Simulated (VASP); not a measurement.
# MgPd (R3m) in VASP: a series of runs

Runs on MgPd. Level: r2SCAN. Tasks: electric field gradients.

All numbers are computed with VASP 6.6.1; they aren't measurements. Logs are shortened: lines on timing, memory, paths and dates and some standing lists are left out, and cuts for length are marked.

### 1 The cell of the first run

It takes space group R3m (No. 160, trigonal). Conventional cell: a = 4.469 Å, b = 4.469 Å, c = 5.473 Å, α = 90.00°, β = 90.00°, γ = 120.00°. Within 2.8 Å of Mg (site symmetry 3m) lie 4 Pd at 2.08 to 2.59 Å. Within 2.8 Å of Pd (site symmetry 3m) lie 4 Mg at 2.08 to 2.59 Å.

### 2 Electric field gradients, r2SCAN (shortest bond scaled by 0.76)

POSCAR

```
MgPd
1.0
    3.1600000000      0.0000000000      0.0000000000
    0.0000000000      3.1600000000      0.0000000000
    0.0000000000      0.0000000000      3.1600000000
Mg Pd
1 1
Direct
   -0.0600000000     -0.0600000000     -0.0600000000
    0.5600000000      0.5600000000      0.5600000000
```

INCAR.step1

```
SYSTEM = MgPd
ALGO = Normal
EDIFF = 1E-5
ENCUT = 580
GGA = PE
GGA_COMPAT = .False.
ISMEAR = -1
LASPH = .True.
LCHARG = .False.
LREAL = .False.
LWAVE = .True.
NBANDS = 21
NELM = 120
PREC = Accurate
SIGMA = 0.05
```

INCAR.step2

```
SYSTEM = MgPd
ALGO = Normal
EDIFF = 1E-8
ENCUT = 580
GGA_COMPAT = .False.
ISIF = 2
ISMEAR = -1
ISTART = 1
LASPH = .True.
LCHARG = .False.
LEFG = .True.
LMIXTAU = .True.
LREAL = .False.
LWAVE = .False.
METAGGA = R2SCAN
NBANDS = 21
NELM = 120
PREC = Accurate
SIGMA = 0.05
```

KPOINTS

```
k-points
0
Gamma
  10 10 10
  0 0 0
```

Potentials or basis: VASP PAW PBE potentials, release 64 (Mg_sv, Pd_sv_GW).

Command:

```bash
$ cat potpaw_PBE.64/Mg_sv/POTCAR potpaw_PBE.64/Pd_sv_GW/POTCAR > POTCAR
$ cp INCAR.step1 INCAR
$ mpirun -np 1 vasp_std > vasp.out
$ cp INCAR.step2 INCAR
$ mpirun -np 1 vasp_std > vasp.out
```

OUTCAR:

```text
SYSTEM = MgPd
   EDIFF = 1E-8
   ENCUT = 580
   ISIF = 2
   ISMEAR = -1
   ISTART = 1
   LASPH = .True.
   LREAL = .False.
   METAGGA = R2SCAN
   NELM = 120
   PREC = Accurate

 ion  position               nearest neighbor table
   1  0.940  0.940  0.940-   2 2.08
   2  0.560  0.560  0.560-   1 2.08

  LATTYP: Found a simple cubic cell.
 ALAT       =     3.1600000000

  Lattice vectors:

 A1 = (   3.1600000000,   0.0000000000,   0.0000000000)
 A2 = (   0.0000000000,   3.1600000000,   0.0000000000)
 A3 = (   0.0000000000,   0.0000000000,   3.1600000000)

Analysis of symmetry for initial positions (statically):
=====================================================================
 Subroutine PRICEL returns:
 Original cell was already a primitive cell.

 Routine SETGRP: Setting up the symmetry group for a
 simple cubic supercell.

 Subroutine GETGRP returns: Found  6 space group operations
 (whereof  6 operations were pure point group operations)
 out of a pool of 48 trial point group operations.

The static configuration has the point symmetry C_3v.

Analysis of symmetry for dynamics (positions and initial velocities):
=====================================================================
 Subroutine PRICEL returns:
 Original cell was already a primitive cell.

 Routine SETGRP: Setting up the symmetry group for a
 simple cubic supercell.

 Subroutine GETGRP returns: Found  6 space group operations
 (whereof  6 operations were pure point group operations)
 out of a pool of 48 trial point group operations.

The dynamic configuration has the point symmetry C_3v.

 Subroutine INISYM returns: Found  6 space group operations
 (whereof  6 operations are pure point group operations),
 and found     1 'primitive' translations

----------------------------------------------------------------------------------------

                                     Primitive cell

  volume of cell :      31.5545

  direct lattice vectors                    reciprocal lattice vectors
     3.160000000  0.000000000  0.000000000     0.316455696  0.000000000  0.000000000
     0.000000000  3.160000000  0.000000000     0.000000000  0.316455696  0.000000000
     0.000000000  0.000000000  3.160000000     0.000000000  0.000000000  0.316455696

  length of vectors
     3.160000000  3.160000000  3.160000000     0.316455696  0.316455696  0.316455696

  position of ions in fractional coordinates (direct lattice)
     0.940000000  0.940000000  0.940000000
     0.560000000  0.560000000  0.560000000

  ion indices of the primitive-cell ions
   primitive index   ion index
                 1           1
                 2           2

----------------------------------------------------------------------------------------

 KPOINTS: k-points

Automatic generation of k-mesh.
 Grid dimensions read from file:
 generate k-points for:   10   10   10

 Generating k-lattice:

  Cartesian coordinates                     Fractional coordinates (reciprocal lattice)
     0.031645570  0.000000000  0.000000000     0.100000000  0.000000000  0.000000000
     0.000000000  0.031645570  0.000000000     0.000000000  0.100000000  0.000000000
     0.000000000  0.000000000  0.031645570     0.000000000  0.000000000  0.100000000

  Length of vectors
     0.031645570  0.031645570  0.031645570

  Shift w.r.t. Gamma in fractional coordinates (k-lattice)
     0.000000000  0.000000000  0.000000000

 Subroutine IBZKPT returns following result:
 ===========================================

 Found    116 irreducible k-points:

 Following reciprocal coordinates:
            Coordinates               Weight
  0.000000  0.000000  0.000000      1.000000
  0.100000  0.000000  0.000000      6.000000
  0.200000  0.000000  0.000000      6.000000
  0.300000  0.000000  0.000000      6.000000
  0.400000  0.000000  0.000000      6.000000
  0.500000  0.000000  0.000000      3.000000
[... 16 lines left out ...]
  0.300000  0.300000  0.000000      6.000000
 -0.300000  0.300000  0.000000      6.000000
 [... further k-points ...]
   k-points           NKPTS =    116   k-points in BZ     NKDIM =    116   number of bands    NBANDS=     21
   number of dos      NEDOS =    301   number of ions     NIONS =      2
   total plane-waves  NPLWV =  21952
   dimension x,y,z NGX =    28 NGY =   28 NGZ =   28
   dimension x,y,z NGXF=    56 NGYF=   56 NGZF=   56
   ions per type =               1   1
   NGX,Y,Z   is equivalent  to a cutoff of  14.73, 14.73, 14.73 a.u.
   NGXF,Y,Z  is equivalent  to a cutoff of  29.46, 29.46, 29.46 a.u.
 SYSTEM =  MgPd
   PREC   = accura    normal or accurate (medium, high low for compatibility)
   ISTART =      1    job   : 0-new  1-cont  2-samecut
   ICHARG =      0    charge: 1-file 2-atom 10-const
   ISPIN  =      1    spin polarized calculation?
   LNONCOLLINEAR =      F non collinear calculations
   LSORBIT =      F    spin-orbit coupling
   LASPH  =      T    aspherical Exc in radial PAW
   ENCUT  =  580.0 eV  42.63 Ry    6.53 a.u.   6.21  6.21  6.21*2*pi/ulx,y,z
   NELM   =    120;   NELMIN=  2; NELMDL=  0     # of ELM steps
   EDIFF  = 0.1E-07   stopping-criterion for ELM
   LREAL  =      F    real-space projection
   EDIFFG = 0.1E-06   stopping-criterion for IOM
   NSW    =      0    number of steps for IOM
   IBRION =     -1    ionic relax: 0-MD 1-quasi-New 2-CG
   NFREE  =      0    steps in history (QN), initial steepest desc. (CG)
   ISIF   =      2    stress and relaxation
   ISYM   =      2    0-nonsym 1-usesym 2-fastsym
   POTIM  = 0.5000    time-step for ionic-motion
   TEBEG  =    0.0;   TEEND  =   0.0 temperature during run
   PSTRESS=    0.0 pullay stress
   NELECT =      28.0000    total number of electrons
   NUPDOWN=      -1.0000    fix difference up-down
   EMIN   =  10.00;   EMAX   =-10.00  energy-range for DOS
   EFERMI =   0.00;   METHOD = LEGACY
   ISMEAR =    -1;   SIGMA  =   0.05  broadening in eV -4-tet -1-fermi 0-gaus
   EFERMI_NEDOS =   21; number of points for ismear=-14 and -15
   IALGO  =     38    algorithm
   IMIX   =      4    mixing-type and parameters
     AMIX     =   0.40;   BMIX     =  1.00
     AMIX_MAG =   1.60;   BMIX_MAG =  1.00
  volume/ion in A,a.u.               =      15.78       106.47
  Fermi-wavevector in a.u.,A,eV,Ry     =   1.573163  2.972847 33.672273  2.474842
  Thomas-Fermi vector in A             =   2.674489
   LORBIT       =      0    0 simple, 1 ext, 2 COOP (PROOUT), +10 PAW based schemes
   METAGGA = R2SCAN    functional components
   LHFCALC =     F    Hartree Fock is set to
   AEXX    =    0.0000 exact exchange contribution
   IVDW    =     0    specifies the selected vdW correction
   LEPSILON=     F    determine dielectric tensor
   LRPA    =     F    only Hartree local field effects (RPA)
 non-spin polarized calculation
  energy-cutoff  :      580.00
  volume of cell :       31.55
 maximum number of plane-waves:      1024
 NGX is ok and might be reduce to    28
   NGX = 13   NGY = 13   NGZ = 13

 number of electron      28.0000007 magnetization

 Free energy of the ion-electron system (eV)
  ---------------------------------------------------
  ext. energy  EPLUGINS =         0.00000000
  ---------------------------------------------------
  free energy    TOTEN  =       -25.78429053 eV

  energy without entropy =      -25.77840643  energy(sigma->0) =      -25.78134848

 E-fermi :   5.9492     XC(G=0): -12.3262

 val. band max:        5.9209854080   @ k =  -0.3000   0.5000   0.2000
 cond. band min:       5.9667694164   @ k =  -0.4000   0.4000   0.3000
 fundamental gap:      0.0457840084
 Fermi energy:         5.9492156655

 k-point     1 :       0.0000    0.0000    0.0000
  band No.  band energies     occupation
      1     -81.0200      2.00000
      2     -72.1796      2.00000
      3     -46.0732      2.00000
      4     -45.8903      2.00000
      5     -45.8903      2.00000
      6     -37.3602      2.00000
[... 13 lines left out ...]
     20      19.9097      0.00000
     21      24.8207      0.00000

 k-point     2 :       0.1000    0.0000    0.0000
  band No.  band energies     occupation
      1     -81.0196      2.00000
      2     -72.1790      2.00000
      3     -46.0743      2.00000
      4     -45.8932      2.00000
      5     -45.8896      2.00000
      6     -37.3608      2.00000
[... 520 lines left out ...]
 k-point    24 :      -0.3000    0.3000    0.0000
  band No.  band energies     occupation
      1     -81.0157      2.00000
      2     -72.1779      2.00000
      3     -46.0946      2.00000
      4     -45.9232      2.00000
      5     -45.8952      2.00000
      6     -37.3674      2.00000
[... 13 lines left out ...]
     20      21.6846      0.00000
     21      22.8049      0.00000

 [... further k-points ...]

------------------------ aborting loop because EDIFF is reached ----------------------------------------

  FORCE on cell =-STRESS in cart. coord.  units (eV):
  Direction    XX          YY          ZZ          XY          YZ          ZX
  --------------------------------------------------------------------------------------
  -------------------------------------------------------------------------------------
  Total        3.2690754      3.2690754      3.2690754      2.7293142      2.7293142      2.7293142
  in kB      165.9870745    165.9870745    165.9870745    138.5807394    138.5807394    138.5807394
  external PRESSURE =     165.9870745 kB  Pullay stress =       0.0000000 kB

 VOLUME and BASIS-vectors are now :
 -----------------------------------------------------------------------------
  energy-cutoff  :      580.00
  volume of cell :       31.55
      direct lattice vectors                 reciprocal lattice vectors
     3.160000000  0.000000000  0.000000000     0.316455696  0.000000000  0.000000000
     0.000000000  3.160000000  0.000000000     0.000000000  0.316455696  0.000000000
     0.000000000  0.000000000  3.160000000     0.000000000  0.000000000  0.316455696

 POSITION                                       TOTAL-FORCE (eV/Angst)
 -----------------------------------------------------------------------------------
      2.97040      2.97040      2.97040         3.208717      3.208717      3.208717
      1.76960      1.76960      1.76960        -3.208717     -3.208717     -3.208717
 -----------------------------------------------------------------------------------
    total drift:                               -0.055818     -0.055818     -0.055812

  FREE ENERGIE OF THE ION-ELECTRON SYSTEM (eV)
  ---------------------------------------------------
  free  energy   TOTEN  =       -25.7842905332 eV

  energy  without entropy=      -25.7784064317  energy(sigma->0) =      -25.78134848

 Electric field gradients (V/A^2)
---------------------------------------------------------------------
 ion       V_xx      V_yy      V_zz      V_xy      V_xz      V_yz
---------------------------------------------------------------------
   1      -0.000    -0.000     0.000     0.568     0.568     0.568
   2       0.000     0.000    -0.000    25.832    25.832    25.832
---------------------------------------------------------------------

 Electric field gradients after diagonalization (V/A^2)
 (convention: |V_zz| > |V_xx| > |V_yy|)
----------------------------------------------------------------------
 ion       V_xx      V_yy      V_zz     asymmetry (V_yy - V_xx)/ V_zz
----------------------------------------------------------------------
   1      -0.568    -0.568     1.136       0.000
   2     -25.832   -25.832    51.663       0.000
----------------------------------------------------------------------

           NMR quadrupolar parameters

 Cq : quadrupolar parameter    Cq=e*Q*V_zz/h
 eta: asymmetry parameters     (V_yy - V_xx)/ V_zz
 Q  : nuclear electric quadrupole moment in mb (millibarn)
----------------------------------------------------------------------
 ion       Cq(MHz)       eta       Q (mb)
----------------------------------------------------------------------
   1       0.003       0.000       1.000
   2       0.125       0.000       1.000
----------------------------------------------------------------------
```

Run time: 6.6 min. Hardware: 1 thread of Intel Xeon Platinum 8375C at 2.90GHz (Ice Lake), shared host; peak memory 0.26 GiB.

Results:

```yaml
Free_energy: -25.7843 eV
Pressure: 16.6 GPa
Largest_force: 5.558 eV/Å
Band_gap_on_the_k_mesh: zero (bands 14 and 15 overlap by 3.93 eV)
Largest_electric_field_gradient_by_atom: Mg +1.1; Pd +51.7 V/Å²
```

Forces in eV/Å, atoms in the order of the input:
```
Mg   3.209  3.209  3.209
Pd  -3.209 -3.209 -3.209
```

Electric field gradients, principal values (V/Å²):
```
atom    least   middle  greatest (by size)
1 Mg   -0.568   -0.568               1.136
2 Pd  -25.832  -25.832              51.663
```

Caveat: the cell differs from its parent crystal (shortest bond scaled by 0.76); the cutoff is under 1.25 times the usual one of these potentials, so pressure, stress and relaxed cells hold a basis-set (Pulay) error; the cell stands under pressure; without QUAD_EFG the Cq values of the log hold for a quadrupole moment of 1 mb, not for the nuclei; the PAW data sets were made with another functional, which shifts forces and pressure a little.

(Continued in part 2 of 4.)
